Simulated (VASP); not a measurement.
# Ti3Sn (P6_3/mmc) in VASP: single point with PBEsol

Aim: the single point of Ti3Sn with PBEsol.

All numbers are computed with VASP 6.6.1; they aren't measurements. Logs are shortened: lines on timing, memory, paths and dates and some standing lists are left out, and cuts for length are marked.

## Step 1: The cell of the first run

Symmetry: P6_3/mmc, No. 194, hexagonal system. Conventional cell: a = 5.839 Å, b = 5.839 Å, c = 4.700 Å, α = 90.00°, β = 90.00°, γ = 120.00°. Within 3.8 Å of Ti (site symmetry mm2) lie 8 Ti at 2.88 to 2.96 Å and 4 Sn at 2.91 to 2.92 Å. Sn (site symmetry -6m2) has 12 Ti at 2.91 to 2.92 Å within 3.8 Å.

## Step 2: Single point, PBEsol

File POSCAR:

```
Ti3Sn
1.0
    5.8393348559      0.0000000000      0.0000000000
   -2.9196674279      5.0570123264      0.0000000000
    0.0000000000      0.0000000000      4.7003421380
Ti Sn
6 2
Direct
    0.1641639949      0.3283279898      0.7500000000
    0.6716720102      0.8358360051      0.7500000000
    0.1641639949      0.8358360051      0.7500000000
    0.8358360051      0.6716720102      0.2500000000
    0.3283279898      0.1641639949      0.2500000000
    0.8358360051      0.1641639949      0.2500000000
    0.6666666667      0.3333333333      0.7500000000
    0.3333333333      0.6666666667      0.2500000000
```

File INCAR.step1:

```
SYSTEM = Ti3Sn
PREC = Accurate
ENCUT = 400
EDIFF = 1E-6
ISMEAR = 0
SIGMA = 0.1
LREAL = .FALSE.
LASPH = .TRUE.
NELM = 120
ALGO = Normal
ISIF = 2
LWAVE = .FALSE.
LCHARG = .TRUE.
LMAXMIX = 4
GGA = PS
NBANDS = 60
GGA_COMPAT = .FALSE.
NEDOS = 2001
LORBIT = 11
```

File KPOINTS.step1:

```
regular mesh
0
G
  6 6 8
  0 0 0
```

File INCAR.step2:

```
SYSTEM = Ti3Sn
PREC = Accurate
ENCUT = 400
EDIFF = 1E-6
ISMEAR = -5
SIGMA = 0.1
LREAL = .FALSE.
LASPH = .TRUE.
NELM = 120
ALGO = Normal
ISIF = 2
LWAVE = .FALSE.
LCHARG = .FALSE.
LMAXMIX = 4
GGA = PS
LORBIT = 11
NBANDS = 60
NEDOS = 1001
ICHARG = 11
GGA_COMPAT = .FALSE.
```

File KPOINTS.step2:

```
regular mesh
0
G
  9 9 12
  0 0 0
```

Potentials or basis: VASP PAW PBE potentials, release 64 (Ti_sv, Sn_d).

Run with:

```bash
$ cat potpaw_PBE.64/Ti_sv/POTCAR potpaw_PBE.64/Sn_d/POTCAR > POTCAR
$ cp INCAR.step1 INCAR
$ cp KPOINTS.step1 KPOINTS
$ mpirun -np 1 vasp_std > vasp.out
$ cp INCAR.step2 INCAR
$ cp KPOINTS.step2 KPOINTS
$ mpirun -np 1 vasp_std > vasp.out
```

OUTCAR:

```text
SYSTEM = Ti3Sn
   PREC = Accurate
   ENCUT = 400
   EDIFF = 1E-6
   ISMEAR = -5
   LREAL = .FALSE.
   LASPH = .TRUE.
   NELM = 120
   ISIF = 2
   GGA = PS
   LORBIT = 11
   ICHARG = 11

 ion  position               nearest neighbor table
   1  0.164  0.328  0.750-   3 2.88   2 2.88   5 2.88   5 2.88   6 2.88   6 2.88   8 2.91   8 2.91
                             7 2.92   7 2.92
   2  0.672  0.836  0.750-   3 2.88   1 2.88   4 2.88   4 2.88   6 2.88   6 2.88   8 2.91   8 2.91
                             7 2.92   7 2.92
   3  0.164  0.836  0.750-   1 2.88   2 2.88   5 2.88   5 2.88   4 2.88   4 2.88   8 2.91   8 2.91
                             7 2.92   7 2.92
   4  0.836  0.672  0.250-   6 2.88   5 2.88   2 2.88   2 2.88   3 2.88   3 2.88   7 2.91   7 2.91
                             8 2.92   8 2.92
   5  0.328  0.164  0.250-   6 2.88   4 2.88   1 2.88   1 2.88   3 2.88   3 2.88   7 2.91   7 2.91
                             8 2.92   8 2.92
   6  0.836  0.164  0.250-   4 2.88   5 2.88   2 2.88   2 2.88   1 2.88   1 2.88   7 2.91   7 2.91
                             8 2.92   8 2.92
   7  0.667  0.333  0.750-   6 2.91   6 2.91   4 2.91   4 2.91   5 2.91   5 2.91   2 2.92   1 2.92
                             3 2.92   3 2.92   2 2.92   1 2.92
   8  0.333  0.667  0.250-   3 2.91   3 2.91   1 2.91   1 2.91   2 2.91   2 2.91   5 2.92   4 2.92
                             6 2.92   6 2.92   5 2.92   4 2.92

  LATTYP: Found a hexagonal cell.
 ALAT       =     5.8393348559
 C/A-ratio  =     0.8049447846

  Lattice vectors:

 A1 = (   5.8393348559,   0.0000000000,   0.0000000000)
 A2 = (  -2.9196674279,   5.0570123264,   0.0000000000)
 A3 = (   0.0000000000,   0.0000000000,   4.7003421380)

Analysis of symmetry for initial positions (statically):
=====================================================================
 Subroutine PRICEL returns:
 Original cell was already a primitive cell.

 Routine SETGRP: Setting up the symmetry group for a
 hexagonal supercell.

 Subroutine GETGRP returns: Found 24 space group operations
 (whereof 12 operations were pure point group operations)
 out of a pool of 24 trial point group operations.

The static configuration has the point symmetry D_3d.
 The point group associated with its full space group is D_6h.

Analysis of symmetry for dynamics (positions and initial velocities):
=====================================================================
 Subroutine PRICEL returns:
 Original cell was already a primitive cell.

 Routine SETGRP: Setting up the symmetry group for a
[... 134 lines left out ...]
   EMIN   =  10.00;   EMAX   =-10.00  energy-range for DOS
   EFERMI =   0.00;   METHOD = LEGACY
   ISMEAR =    -5;   SIGMA  =   0.10  broadening in eV -4-tet -1-fermi 0-gaus
   EFERMI_NEDOS =   21; number of points for ismear=-14 and -15
   IALGO  =     38    algorithm
   IMIX   =      4    mixing-type and parameters
     AMIX     =   0.40;   BMIX     =  1.00
     AMIX_MAG =   1.60;   BMIX_MAG =  1.00
  volume/ion in A,a.u.               =      17.35       117.08
  Fermi-wavevector in a.u.,A,eV,Ry     =   1.467616  2.773393 29.305558  2.153898
  Thomas-Fermi vector in A             =   2.583213
   LORBIT       =     11    0 simple, 1 ext, 2 COOP (PROOUT), +10 PAW based schemes
   GGA     = PS    functional components
   LHFCALC =     F    Hartree Fock is set to
   AEXX    =    0.0000 exact exchange contribution
   IVDW    =     0    specifies the selected vdW correction
   LEPSILON=     F    determine dielectric tensor
   LRPA    =     F    only Hartree local field effects (RPA)
 non-spin polarized calculation
 Fermi weights with tetrahedron method with Bloechl corrections
  energy-cutoff  :      400.00
  volume of cell :      138.80
 maximum number of plane-waves:      2559
 NGX is ok and might be reduce to    40

 number of electron     100.0000009 magnetization

 Free energy of the ion-electron system (eV)
  ---------------------------------------------------
  ext. energy  EPLUGINS =         0.00000000
  ---------------------------------------------------
  free energy    TOTEN  =       -61.29445777 eV

  energy without entropy =      -61.29445777  energy(sigma->0) =      -61.29445777

 E-fermi :   9.7007     XC(G=0): -11.9306

 val. band max:        9.7052538558   @ k =   0.3333  -0.0000   0.2500
 cond. band min:       9.6812942073   @ k =   0.1111  -0.0000   0.4167
 fundamental gap:     -0.0239596485
 Fermi energy:         9.7006507085

 k-point     1 :       0.0000    0.0000    0.0000
  band No.  band energies     occupation
      1     -46.8642      2.00000
      2     -46.7793      2.00000
      3     -46.7792      2.00000
      4     -46.7676      2.00000
      5     -46.7323      2.00000
      6     -46.7323      2.00000
[... 1501 lines left out ...]
     59      11.5651      0.00000
     60      11.6878      0.00000

 [... further k-points ...]
[... 5 lines left out ...]
  --------------------------------------------------------------------------------------
  -------------------------------------------------------------------------------------
  Total       -0.4475482     -0.4475482     -0.6869580     -0.0000000      0.0000000      0.0000000
  in kB       -5.1661089     -5.1661089     -7.9296484     -0.0000000      0.0000000      0.0000000
  external PRESSURE =      -6.0872888 kB  Pullay stress =       0.0000000 kB

 VOLUME and BASIS-vectors are now :
 -----------------------------------------------------------------------------
  energy-cutoff  :      400.00
  volume of cell :      138.80
      direct lattice vectors                 reciprocal lattice vectors
     5.839334856  0.000000000  0.000000000     0.171252381  0.098872609  0.000000000
    -2.919667428  5.057012326  0.000000000     0.000000000  0.197745217  0.000000000
     0.000000000  0.000000000  4.700342138     0.000000000  0.000000000  0.212750470

 POSITION                                       TOTAL-FORCE (eV/Angst)
 -----------------------------------------------------------------------------------
      0.00000      1.66036      3.52526         0.000000      0.002137     -0.000000
      1.48175      4.22683      3.52526        -0.001850     -0.001068      0.000000
     -1.48175      4.22683      3.52526         0.001850     -0.001068     -0.000000
      2.91967      3.39665      1.17509        -0.000000     -0.002137      0.000000
      1.43791      0.83018      1.17509         0.001850      0.001068     -0.000000
      4.40142      0.83018      1.17509        -0.001850      0.001068      0.000000
      2.91967      1.68567      3.52526         0.000000      0.000000      0.000000
     -0.00000      3.37134      1.17509         0.000000     -0.000000     -0.000000
 -----------------------------------------------------------------------------------
    total drift:                               -0.000001      0.000000     -0.000000

  FREE ENERGIE OF THE ION-ELECTRON SYSTEM (eV)
  ---------------------------------------------------
  free  energy   TOTEN  =       -61.2944577712 eV

  energy  without entropy=      -61.2944577712  energy(sigma->0) =      -61.29445777

 total charge

# of ion       s       p       d       tot
------------------------------------------
    1        2.214   6.120   1.950  10.284
    2        2.214   6.120   1.950  10.284
    3        2.214   6.120   1.950  10.284
    4        2.214   6.120   1.950  10.284
    5        2.214   6.120   1.950  10.284
    6        2.214   6.120   1.950  10.284
    7        1.098   1.474  10.024  12.597
    8        1.098   1.474  10.024  12.597
--------------------------------------------------
tot         15.483  39.665  31.750  86.897
```

OUTCAR.step1:

```text
SYSTEM = Ti3Sn
   PREC = Accurate
   ENCUT = 400
   EDIFF = 1E-6
   ISMEAR = 0
   LREAL = .FALSE.
   LASPH = .TRUE.
   NELM = 120
   ISIF = 2
[... 1775 lines left out ...]
  free  energy   TOTEN  =       -61.3156635155 eV

  energy  without entropy=      -61.2702160435  energy(sigma->0) =      -61.29293978

 total charge

# of ion       s       p       d       tot
------------------------------------------
    1        2.214   6.120   1.951  10.285
    2        2.214   6.120   1.951  10.285
    3        2.214   6.120   1.951  10.285
    4        2.214   6.120   1.951  10.285
    5        2.214   6.120   1.951  10.285
    6        2.214   6.120   1.951  10.285
    7        1.098   1.472  10.025  12.595
    8        1.098   1.472  10.025  12.595
--------------------------------------------------
tot         15.482  39.662  31.754  86.898
```

OSZICAR.step1:

```text
N       E                     dE             d eps       ncg     rms          rms(c)
DAV:   1     0.126785900373E+04    0.12679E+04   -0.42443E+04  4232   0.204E+03
DAV:   2     0.138878473017E+03   -0.11290E+04   -0.11116E+04  4200   0.621E+02
DAV:   3    -0.407830526969E+02   -0.17966E+03   -0.17464E+03  5424   0.221E+02
DAV:   4    -0.667564675670E+02   -0.25973E+02   -0.25350E+02  6064   0.703E+01
DAV:   5    -0.688139370822E+02   -0.20575E+01   -0.20448E+01  6656   0.170E+01    0.230E+01
DAV:   6    -0.613457159785E+02    0.74682E+01   -0.35717E+01  5448   0.338E+01    0.533E+00
DAV:   7    -0.613138685065E+02    0.31847E-01   -0.32381E+00  5648   0.837E+00    0.375E+00
DAV:   8    -0.613107649615E+02    0.31035E-02   -0.40736E-01  5848   0.407E+00    0.150E+00
DAV:   9    -0.613155074379E+02   -0.47425E-02   -0.10352E-01  5296   0.158E+00    0.478E-01
DAV:  10    -0.613155619994E+02   -0.54562E-04   -0.31140E-02  5592   0.101E+00    0.999E-02
DAV:  11    -0.613156886864E+02   -0.12669E-03   -0.17779E-03  6056   0.239E-01    0.348E-02
DAV:  12    -0.613156815751E+02    0.71113E-05   -0.27870E-04  6064   0.837E-02    0.377E-02
DAV:  13    -0.613156628044E+02    0.18771E-04   -0.16784E-04  5504   0.681E-02    0.422E-03
DAV:  14    -0.613156635155E+02   -0.71109E-06   -0.61825E-06  4368   0.126E-02
   1 F= -.61315664E+02 E0= -.61292940E+02  d E =-.454475E-01
```

It took 8.9 min on 1 thread of Intel Xeon Platinum 8259CL at 2.50GHz (Skylake/Cascade Lake), shared host; peak memory 0.45 GiB.

What came out:

```
Valence electrons inside the program's atomic spheres : Ti 10.28; Sn 12.60
```

Caveat: the PAW data sets were made with another functional, which shifts forces and pressure a little; spin-orbit coupling is left out, which moves the levels of the heavy elements.
